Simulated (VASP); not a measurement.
# HfO2: what each functional gives, and what it costs

Aim: the band gap of HfO2 at many levels of theory on one cell, with the cost of each. The levels: LDA, PBEsol, PBE, r2SCAN, TB-mBJ, AM05, BLYP, HSE06, PBE + SOC and TB-mBJ + SOC. The start is a cell from a database of measured crystal structures.

Calculated with VASP 6.6.1; LDA; plane waves and PAW (Hf_pv, O), in the first sound run; inputs show where later runs differ.

Most raw output is cut from this account.

## Step 1: Starting point

The structure is monoclinic, space group P2_1/c (No. 14). Conventional cell: a = 5.118 Å, b = 5.186 Å, c = 5.284 Å, α = 90.00°, β = 99.35°, γ = 90.00°. Nearest to Hf lie 7 O at 2.03 to 2.25 Å. O has 4 Hf at 2.14 to 2.25 Å nearest. Nearest to O lie 3 Hf at 2.03 to 2.12 Å. Farther neighbours and most contacts between anions are not listed.

Structure file:

```
Hf O
1.0
     5.11800    0.00000    0.00000
     0.00000    5.18570    0.00000
    -0.85866    0.00000    5.21387
Hf O
4 8
Cartesian
  1.2314 0.2059 1.0845
  3.4573 2.7987 1.5224
  3.0279 4.9798 4.1294
  0.8021 2.3870 3.6914
  1.8842 3.9313 2.5032
  2.8045 1.3384 0.1038
  2.3751 1.2544 2.7107
  1.4549 3.8473 5.1101
  0.0821 1.7196 1.8076
  4.6066 4.3124 0.7993
  4.1773 3.4661 3.4062
  -0.3473 0.8733 4.4146
```

## Step 2: Bands with LDA, k 3×3×3

The mesh alone shows little of the dispersion and can miss band extrema, so KPOINTS_OPT adds a path through the symmetry points after the self-consistent cycle. LDA, the lowest rung, knows the local density alone.

The input, INCAR:

```
SYSTEM = HfO2
PREC = Accurate
ENCUT = 520
EDIFF = 1E-06
NELM = 100
ISMEAR = 0
SIGMA = 0.02
LREAL = .FALSE.
ALGO = Normal
GGA = CA
NBANDS = 72
LASPH = .TRUE.
LORBIT = 11
LWAVE = .FALSE.
LCHARG = .FALSE.
KPAR = 2
NCORE = 4
```

The input, POSCAR:

```
HfO2
1.0
    5.1180000000      0.0000000000      0.0000000000
    0.0000000000      5.1857000000      0.0000000000
   -0.8586630598      0.0000000000      5.2138671406
Hf O
4 8
Direct
    0.2755000000      0.0397000000      0.2080000000
    0.7245000000      0.5397000000      0.2920000000
    0.7245000000      0.9603000000      0.7920000000
    0.2755000000      0.4603000000      0.7080000000
    0.4487000000      0.7581000000      0.4801000000
    0.5513000000      0.2581000000      0.0199000000
    0.5513000000      0.2419000000      0.5199000000
    0.4487000000      0.7419000000      0.9801000000
    0.0742000000      0.3316000000      0.3467000000
    0.9258000000      0.8316000000      0.1533000000
    0.9258000000      0.6684000000      0.6533000000
    0.0742000000      0.1684000000      0.8467000000
```

The input, KPOINTS:

```
Automatic mesh
0
Gamma
3 3 3
0 0 0
```

The input, KPOINTS_OPT:

```
Line mode
12
Line-mode
Reciprocal
  0.00000000   0.00000000   0.00000000 GAMMA
  0.00000000   0.00000000   0.50000000 Y

  0.00000000   0.00000000   0.50000000 Y
 -0.43273102   0.00000000   0.57260065 H

 -0.43273102   0.00000000   0.57260065 H
 -0.50000000   0.00000000   0.50000000 C

 -0.50000000   0.00000000   0.50000000 C
 -0.50000000   0.50000000   0.50000000 E

 -0.50000000   0.50000000   0.50000000 E
 -0.56726898   0.50000000   0.42739935 M1

 -0.56726898   0.50000000   0.42739935 M1
 -0.50000000   0.50000000   0.00000000 A

 -0.50000000   0.50000000   0.00000000 A
 -0.50000000   0.00000000   0.00000000 X

 -0.50000000   0.00000000   0.00000000 X
 -0.56726898   0.00000000   0.42739935 H1

 -0.43273102   0.50000000   0.57260065 M
  0.00000000   0.50000000   0.50000000 D

  0.00000000   0.50000000   0.50000000 D
  0.00000000   0.50000000   0.00000000 Z

  0.00000000   0.00000000   0.50000000 Y
  0.00000000   0.50000000   0.50000000 D
```

Potentials, in the order of the species: Hf_pv and O (PBE family, release 64).

Run with:

```sh
$ mpirun -np 8 vasp_std
```

Elapsed: 2.3 min, on 8 MPI ranks of Intel Xeon Platinum 8259CL at 2.50GHz (Skylake/Cascade Lake), shared host; peak memory 1.5 GiB.

Spin-orbit coupling is off here; with elements this heavy it splits and shifts levels by tenths of an eV or more. Harder data sets than Hf_pv exist (the GW ones), and pressures, volumes and forces can shift noticeably with them. The PAW data sets were made with PBE, though LDA sets exist; this is a small mismatch. At this level the cell is under a tension of 9.8 GPa, so at these settings it is away from equilibrium.

Numbers from this step:

```
electronic steps                  : 14
electrons                         : 88
bands                             : 72
irreducible k points              : 10
symmetry operations               : 4
free energy (TOTEN)               : -133.0906 eV
Fermi energy                      : 2.869 eV
pressure                          : -9.795 GPa
metallic                          : no
least gap on mesh and path        : 3.931 eV
least direct gap on mesh and path : 4.004 eV
valence top at k                  : 0, 0, 0
conduction bottom at k            : -0.5, 0, 0
least direct gap at k             : -0.5183, 0, 0.1166
```

Electronic bands along the path, in eV, zero at the valence-band top; v1 is the highest filled band, c1 the lowest empty one:

```csv
point,v4,v3,v2,v1,c1,c2,c3,c4
Γ,-0.55,-0.52,-0.17,0.00,4.35,4.93,5.12,5.34
0.55 of the way,-0.76,-0.61,-0.38,-0.26,4.46,4.79,4.94,5.35
Y,-0.81,-0.81,-0.49,-0.49,4.62,4.62,5.07,5.07
0.45 of the way,-0.91,-0.78,-0.52,-0.37,4.36,4.61,5.02,5.21
H,-1.07,-0.76,-0.65,-0.35,4.16,4.37,5.30,5.43
0.45 of the way,-1.05,-0.85,-0.60,-0.42,4.20,4.31,5.35,5.44
C,-0.98,-0.98,-0.50,-0.50,4.26,4.26,5.40,5.40
0.45 of the way,-0.85,-0.85,-0.62,-0.62,4.27,4.27,5.29,5.29
E,-1.04,-1.04,-0.75,-0.75,4.42,4.42,5.13,5.13
0.45 of the way,-1.04,-1.04,-0.74,-0.74,4.42,4.42,5.14,5.14
M1,-1.03,-1.03,-0.72,-0.72,4.44,4.44,5.16,5.16
0.45 of the way,-1.05,-1.05,-0.69,-0.69,4.57,4.57,5.14,5.14
A,-0.90,-0.90,-0.59,-0.59,4.67,4.67,5.11,5.11
0.45 of the way,-0.96,-0.65,-0.64,-0.39,4.31,4.60,5.10,5.34
X,-0.69,-0.58,-0.49,-0.09,3.93,4.99,5.08,5.13
0.45 of the way,-0.85,-0.84,-0.52,-0.05,3.99,4.74,5.09,5.32
H1,-1.07,-0.76,-0.65,-0.35,4.16,4.37,5.30,5.43
jump to M,-1.03,-1.03,-0.72,-0.72,4.44,4.44,5.16,5.16
0.45 of the way,-0.95,-0.95,-0.64,-0.64,4.53,4.53,5.24,5.24
D,-0.92,-0.92,-0.63,-0.63,4.81,4.81,4.95,4.95
0.45 of the way,-0.80,-0.80,-0.54,-0.54,4.89,4.89,5.11,5.11
Z,-0.81,-0.81,-0.42,-0.42,4.94,4.94,5.43,5.43
jump to Y,-0.81,-0.81,-0.49,-0.49,4.62,4.62,5.07,5.07
0.45 of the way,-0.80,-0.80,-0.59,-0.59,4.67,4.67,5.15,5.15
D,-0.92,-0.92,-0.63,-0.63,4.81,4.81,4.95,4.95
```

Of the projections kept (Hf, O), the largest for each band there; the rest of the weight can lie on other orbitals:

| point | v4 | v3 | v2 | v1 | c1 | c2 | c3 | c4 |
| --- | --- | --- | --- | --- | --- | --- | --- | --- |
| Γ | O 0.92 | O 0.88 | O 0.92 | O 0.99 | Hf 0.94 | Hf 0.98 | Hf 0.84 | Hf 0.90 |
| Y | O 0.84 | O 0.84 | O 0.92 | O 0.92 | Hf 0.84 | Hf 0.84 | Hf 0.94 | Hf 0.94 |
| H | O 0.85 | O 0.94 | O 0.86 | O 0.93 | Hf 0.87 | Hf 0.88 | Hf 0.84 | Hf 0.85 |
| C | O 0.88 | O 0.88 | O 0.91 | O 0.91 | Hf 0.88 | Hf 0.88 | Hf 0.82 | Hf 0.82 |
| E | O 0.83 | O 0.83 | O 0.86 | O 0.86 | Hf 0.85 | Hf 0.85 | Hf 0.91 | Hf 0.91 |
| M1 | O 0.83 | O 0.83 | O 0.87 | O 0.87 | Hf 0.85 | Hf 0.85 | Hf 0.91 | Hf 0.91 |

Force by atom:

```
atom  x (eV/Å)  y (eV/Å)  z (eV/Å)   size
 Hf1     0.143     0.098    -0.031  0.176
 Hf2    -0.143     0.098     0.031  0.176
 Hf3    -0.143    -0.098     0.031  0.176
 Hf4     0.143    -0.098    -0.031  0.176
  O5     0.024    -0.038    -0.083  0.094
  O6    -0.024    -0.038     0.083  0.094
  O7    -0.024     0.038     0.083  0.094
  O8     0.024     0.038    -0.083  0.094
  O9    -0.373     0.192    -0.005  0.420
 O10     0.373     0.192     0.005  0.420
 O11     0.373    -0.192     0.005  0.420
 O12    -0.373    -0.192    -0.005  0.420
```

The gap is 3.93 eV, indirect, from Γ to X.

## Step 3: Bands with PBEsol, k 3×3×3

This step: PBEsol; plane waves and PAW (Hf_pv, O) (VASP 6.6.1).

PBEsol restores the gradient expansion of exchange and is tuned for the cells of solids.

INCAR, as its differences from that of step 2:

```diff
@@ -9,3 +9,3 @@
 ALGO = Normal
-GGA = CA
+GGA = PS
 NBANDS = 72
```

POSCAR is that of step 2.

KPOINTS is that of step 2.

KPOINTS_OPT is that of step 2.

Run with:

```sh
$ mpirun -np 8 vasp_std
```

Run time: 2.2 min. Hardware: 8 MPI ranks; peak memory 1.6 GiB.

The PAW data sets were made with PBE, which is usual practice but a small mismatch for other functionals. At this level the cell is under a tension of 4.6 GPa, so at these settings it is away from equilibrium.

This step gave:

| Property | Result |
| --- | --- |
| electronic steps | 15 |
| free energy (TOTEN) | -127.3127 eV |
| Fermi energy | 3.068 eV |
| pressure | -4.602 GPa |
| least gap on mesh and path | 4.009 eV |
| least direct gap on mesh and path | 4.082 eV |

Electronic bands along the path, in eV, zero at the valence-band top; v1 is the highest filled band, c1 the lowest empty one:

```csv
point,v4,v3,v2,v1,c1,c2,c3,c4
Γ,-0.55,-0.52,-0.17,0.00,4.44,5.02,5.20,5.42
0.55 of the way,-0.75,-0.61,-0.38,-0.26,4.55,4.88,5.02,5.43
Y,-0.81,-0.81,-0.49,-0.49,4.71,4.71,5.15,5.15
0.45 of the way,-0.92,-0.78,-0.52,-0.37,4.44,4.69,5.10,5.29
H,-1.07,-0.76,-0.65,-0.35,4.25,4.45,5.37,5.50
0.45 of the way,-1.05,-0.85,-0.59,-0.42,4.28,4.40,5.42,5.50
C,-0.98,-0.98,-0.50,-0.50,4.34,4.34,5.47,5.47
0.45 of the way,-0.86,-0.86,-0.61,-0.61,4.36,4.36,5.36,5.36
E,-1.04,-1.04,-0.75,-0.75,4.50,4.50,5.21,5.21
0.45 of the way,-1.04,-1.04,-0.74,-0.74,4.51,4.51,5.21,5.21
M1,-1.03,-1.03,-0.72,-0.72,4.52,4.52,5.24,5.24
0.45 of the way,-1.05,-1.05,-0.69,-0.69,4.64,4.64,5.22,5.22
A,-0.89,-0.89,-0.59,-0.59,4.74,4.74,5.19,5.19
0.45 of the way,-0.96,-0.65,-0.64,-0.38,4.38,4.68,5.18,5.42
X,-0.69,-0.57,-0.49,-0.09,4.01,5.07,5.16,5.20
0.45 of the way,-0.84,-0.84,-0.52,-0.05,4.07,4.82,5.17,5.40
H1,-1.07,-0.76,-0.65,-0.35,4.25,4.45,5.37,5.50
jump to M,-1.03,-1.03,-0.72,-0.72,4.52,4.52,5.24,5.24
0.45 of the way,-0.95,-0.95,-0.64,-0.64,4.61,4.61,5.32,5.32
D,-0.92,-0.92,-0.63,-0.63,4.89,4.89,5.04,5.04
0.45 of the way,-0.79,-0.79,-0.54,-0.54,4.97,4.97,5.19,5.19
Z,-0.80,-0.80,-0.42,-0.42,5.01,5.01,5.51,5.51
jump to Y,-0.81,-0.81,-0.49,-0.49,4.71,4.71,5.15,5.15
0.45 of the way,-0.80,-0.80,-0.59,-0.59,4.76,4.76,5.23,5.23
D,-0.92,-0.92,-0.63,-0.63,4.89,4.89,5.04,5.04
```

Of the projections kept (Hf, O), the largest for each band there; the rest of the weight can lie on other orbitals:

```
point      v4      v3      v2      v1       c1       c2       c3       c4
    Γ  O 0.92  O 0.88  O 0.92  O 1.00  Hf 0.94  Hf 0.98  Hf 0.84  Hf 0.90
    Y  O 0.84  O 0.84  O 0.92  O 0.92  Hf 0.84  Hf 0.84  Hf 0.94  Hf 0.94
    H  O 0.85  O 0.94  O 0.86  O 0.93  Hf 0.87  Hf 0.88  Hf 0.85  Hf 0.85
    C  O 0.88  O 0.88  O 0.91  O 0.91  Hf 0.88  Hf 0.88  Hf 0.83  Hf 0.83
    E  O 0.83  O 0.83  O 0.86  O 0.86  Hf 0.85  Hf 0.85  Hf 0.91  Hf 0.91
   M1  O 0.83  O 0.83  O 0.87  O 0.87  Hf 0.85  Hf 0.85  Hf 0.91  Hf 0.91
```

Force by atom:

| atom | x (eV/Å) | y (eV/Å) | z (eV/Å) | size |
| --- | --- | --- | --- | --- |
| Hf1 | 0.160 | 0.071 | -0.010 | 0.175 |
| Hf2 | -0.160 | 0.071 | 0.010 | 0.175 |
| Hf3 | -0.160 | -0.071 | 0.010 | 0.175 |
| Hf4 | 0.160 | -0.071 | -0.010 | 0.175 |
| O5 | -0.038 | -0.037 | -0.079 | 0.095 |
| O6 | 0.038 | -0.037 | 0.079 | 0.095 |
| O7 | 0.038 | 0.037 | 0.079 | 0.095 |
| O8 | -0.038 | 0.037 | -0.079 | 0.095 |
| O9 | -0.383 | 0.193 | -0.052 | 0.432 |
| O10 | 0.383 | 0.193 | 0.052 | 0.432 |
| O11 | 0.383 | -0.193 | 0.052 | 0.432 |
| O12 | -0.383 | -0.193 | -0.052 | 0.432 |

The gap is 4.01 eV, indirect, from Γ to X. Against LDA that is +0.08 eV; the cost is about the same.

## Step 4: Bands with PBE, k 3×3×3

This step: PBE; plane waves and PAW (Hf_pv, O) (VASP 6.6.1).

PBE, the usual starting point, adds the gradient of the density.

INCAR, as its differences from that of step 3:

```diff
@@ -9,3 +9,3 @@
 ALGO = Normal
-GGA = PS
+GGA = PE
 NBANDS = 72
```

POSCAR is that of step 3.

KPOINTS is that of step 3.

KPOINTS_OPT is that of step 3.

Run with:

```sh
$ mpirun -np 8 vasp_std
```

It took 2.1 min on 8 MPI ranks; peak memory 1.5 GiB; 13 min of CPU time.

At this level the cell is under a pressure of 2.7 GPa, so at these settings it is away from equilibrium.

The electronic bands at the labelled points (eV, zero at the valence-band top; v1 is the highest filled band, c1 the lowest empty one):

```csv
point,v4,v3,v2,v1,c1,c2,c3,c4
Γ,-0.54,-0.52,-0.17,0.00,4.54,5.10,5.28,5.50
0.55 of the way,-0.74,-0.60,-0.38,-0.26,4.65,4.96,5.11,5.51
Y,-0.81,-0.81,-0.49,-0.49,4.79,4.79,5.23,5.23
0.45 of the way,-0.91,-0.77,-0.51,-0.37,4.53,4.78,5.18,5.36
H,-1.06,-0.75,-0.64,-0.35,4.34,4.54,5.45,5.58
0.45 of the way,-1.04,-0.84,-0.59,-0.41,4.38,4.49,5.50,5.58
C,-0.96,-0.96,-0.50,-0.50,4.43,4.43,5.55,5.55
0.45 of the way,-0.85,-0.85,-0.61,-0.61,4.45,4.45,5.45,5.45
E,-1.03,-1.03,-0.74,-0.74,4.60,4.60,5.30,5.30
0.45 of the way,-1.03,-1.03,-0.73,-0.73,4.61,4.61,5.31,5.31
M1,-1.02,-1.02,-0.71,-0.71,4.62,4.62,5.33,5.33
0.45 of the way,-1.04,-1.04,-0.68,-0.68,4.74,4.74,5.31,5.31
A,-0.89,-0.89,-0.58,-0.58,4.83,4.83,5.28,5.28
0.45 of the way,-0.94,-0.65,-0.63,-0.38,4.48,4.77,5.26,5.50
X,-0.69,-0.56,-0.49,-0.09,4.11,5.15,5.24,5.28
0.45 of the way,-0.84,-0.84,-0.52,-0.05,4.17,4.91,5.25,5.48
H1,-1.06,-0.75,-0.64,-0.35,4.34,4.54,5.45,5.58
jump to M,-1.02,-1.02,-0.71,-0.71,4.62,4.62,5.33,5.33
0.45 of the way,-0.94,-0.94,-0.63,-0.63,4.71,4.71,5.40,5.40
D,-0.91,-0.91,-0.62,-0.62,4.98,4.98,5.13,5.13
0.45 of the way,-0.79,-0.79,-0.53,-0.53,5.05,5.05,5.28,5.28
Z,-0.79,-0.79,-0.42,-0.42,5.10,5.10,5.58,5.58
jump to Y,-0.81,-0.81,-0.49,-0.49,4.79,4.79,5.23,5.23
0.45 of the way,-0.79,-0.79,-0.58,-0.58,4.85,4.85,5.31,5.31
D,-0.91,-0.91,-0.62,-0.62,4.98,4.98,5.13,5.13
```

Of the projections kept (Hf, O), the largest for each band there; the rest of the weight can lie on other orbitals:

| point | v4 | v3 | v2 | v1 | c1 | c2 | c3 | c4 |
| --- | --- | --- | --- | --- | --- | --- | --- | --- |
| Γ | O 0.92 | O 0.88 | O 0.92 | O 1.00 | Hf 0.95 | Hf 0.98 | Hf 0.85 | Hf 0.90 |
| Y | O 0.84 | O 0.84 | O 0.93 | O 0.93 | Hf 0.85 | Hf 0.85 | Hf 0.95 | Hf 0.95 |
| H | O 0.85 | O 0.94 | O 0.86 | O 0.93 | Hf 0.88 | Hf 0.89 | Hf 0.85 | Hf 0.85 |
| C | O 0.88 | O 0.88 | O 0.91 | O 0.91 | Hf 0.88 | Hf 0.88 | Hf 0.83 | Hf 0.83 |
| E | O 0.84 | O 0.84 | O 0.86 | O 0.86 | Hf 0.86 | Hf 0.86 | Hf 0.92 | Hf 0.92 |
| M1 | O 0.83 | O 0.83 | O 0.87 | O 0.87 | Hf 0.85 | Hf 0.85 | Hf 0.92 | Hf 0.92 |

The gap is 4.11 eV, indirect, from Γ to X. Against LDA that is +0.18 eV; the cost is about the same.

## Step 5: Bands with r2SCAN, k 3×3×3

This step: r2SCAN; plane waves and PAW (Hf_pv, O) (VASP 6.6.1).

r2SCAN adds the kinetic-energy density, costs more than a GGA and is run with LASPH.

INCAR, as its differences from that of step 4:

```diff
@@ -9,5 +9,5 @@
 ALGO = Normal
-GGA = PE
+METAGGA = R2SCAN
+LASPH = .TRUE.
 NBANDS = 72
-LASPH = .TRUE.
 LORBIT = 11
```

POSCAR is that of step 4.

KPOINTS is that of step 4.

KPOINTS_OPT is that of step 4.

Run with:

```sh
$ mpirun -np 8 vasp_std
```

Run time: 5.5 min. Hardware: 8 MPI ranks; peak memory 1.7 GiB; 35 min of CPU time.

At this level the cell is under a tension of 3.1 GPa, so at these settings it is away from equilibrium.

Electronic bands along the path, in eV, zero at the valence-band top; v1 is the highest filled band, c1 the lowest empty one:

```
          point     v4     v3     v2     v1    c1    c2    c3    c4
              Γ  -0.56  -0.55  -0.19   0.00  5.04  5.63  5.78  6.02
0.55 of the way  -0.76  -0.64  -0.40  -0.26  5.13  5.46  5.63  6.03
              Y  -0.86  -0.86  -0.50  -0.50  5.28  5.28  5.75  5.75
0.45 of the way  -0.96  -0.81  -0.52  -0.39  5.03  5.28  5.69  5.88
              H  -1.10  -0.76  -0.67  -0.36  4.83  5.04  5.96  6.10
0.45 of the way  -1.07  -0.86  -0.60  -0.42  4.87  4.99  6.01  6.10
              C  -1.00  -1.00  -0.51  -0.51  4.93  4.93  6.07  6.07
0.45 of the way  -0.88  -0.88  -0.62  -0.62  4.95  4.95  5.96  5.96
              E  -1.06  -1.06  -0.76  -0.76  5.09  5.09  5.81  5.81
0.45 of the way  -1.06  -1.06  -0.76  -0.76  5.10  5.10  5.81  5.81
             M1  -1.05  -1.05  -0.73  -0.73  5.11  5.11  5.84  5.84
0.45 of the way  -1.07  -1.07  -0.70  -0.70  5.23  5.23  5.81  5.81
              A  -0.92  -0.92  -0.60  -0.60  5.32  5.32  5.79  5.79
0.45 of the way  -0.97  -0.68  -0.65  -0.38  4.97  5.28  5.78  6.01
              X  -0.72  -0.58  -0.51  -0.09  4.62  5.67  5.76  5.81
0.45 of the way  -0.88  -0.87  -0.54  -0.06  4.67  5.42  5.77  6.00
             H1  -1.10  -0.76  -0.67  -0.36  4.83  5.04  5.96  6.10
      jump to M  -1.05  -1.05  -0.73  -0.73  5.11  5.11  5.84  5.84
0.45 of the way  -0.98  -0.98  -0.66  -0.66  5.20  5.20  5.91  5.91
              D  -0.93  -0.93  -0.65  -0.65  5.48  5.48  5.63  5.63
0.45 of the way  -0.82  -0.82  -0.56  -0.56  5.55  5.55  5.79  5.79
              Z  -0.81  -0.81  -0.45  -0.45  5.61  5.61  6.10  6.10
      jump to Y  -0.86  -0.86  -0.50  -0.50  5.28  5.28  5.75  5.75
0.45 of the way  -0.82  -0.82  -0.60  -0.60  5.33  5.33  5.82  5.82
              D  -0.93  -0.93  -0.65  -0.65  5.48  5.48  5.63  5.63
```

Of the projections kept (Hf, O), the largest for each band there; the rest of the weight can lie on other orbitals:

```
point      v4      v3      v2      v1       c1       c2       c3       c4
    Γ  O 0.92  O 0.89  O 0.92  O 1.00  Hf 0.95  Hf 0.98  Hf 0.86  Hf 0.91
    Y  O 0.84  O 0.84  O 0.93  O 0.93  Hf 0.86  Hf 0.86  Hf 0.95  Hf 0.95
    H  O 0.85  O 0.94  O 0.87  O 0.93  Hf 0.89  Hf 0.89  Hf 0.86  Hf 0.86
    C  O 0.88  O 0.88  O 0.92  O 0.92  Hf 0.89  Hf 0.89  Hf 0.84  Hf 0.84
    E  O 0.84  O 0.84  O 0.86  O 0.86  Hf 0.87  Hf 0.87  Hf 0.92  Hf 0.92
   M1  O 0.84  O 0.84  O 0.87  O 0.87  Hf 0.87  Hf 0.87  Hf 0.92  Hf 0.92
```

The gap is 4.62 eV, indirect, from Γ to X. Against LDA that is +0.69 eV; this run took 2.4 times the core time.

(Part 1 of 3 ends here.)

[Lines on the potential files, build, host, timing and source positions are cut from VASP's logs without a mark.]

[Logs are printed without paths, hosts, clocks, repeated set-up lines and the standing remarks that a program may print on its own settings, such as how far it seeks lower states.]

[Hosts, paths, dates, database ids (printed as entryN), source tags and the programs' standing remarks are cut or masked in the printed files.]

[A measured line is paired with the nearest computed mode of its activity, which favours agreement.]

[In band tables of VASP the shares of atoms and orbitals are scaled to a sum of 1 inside the atoms' spheres.]
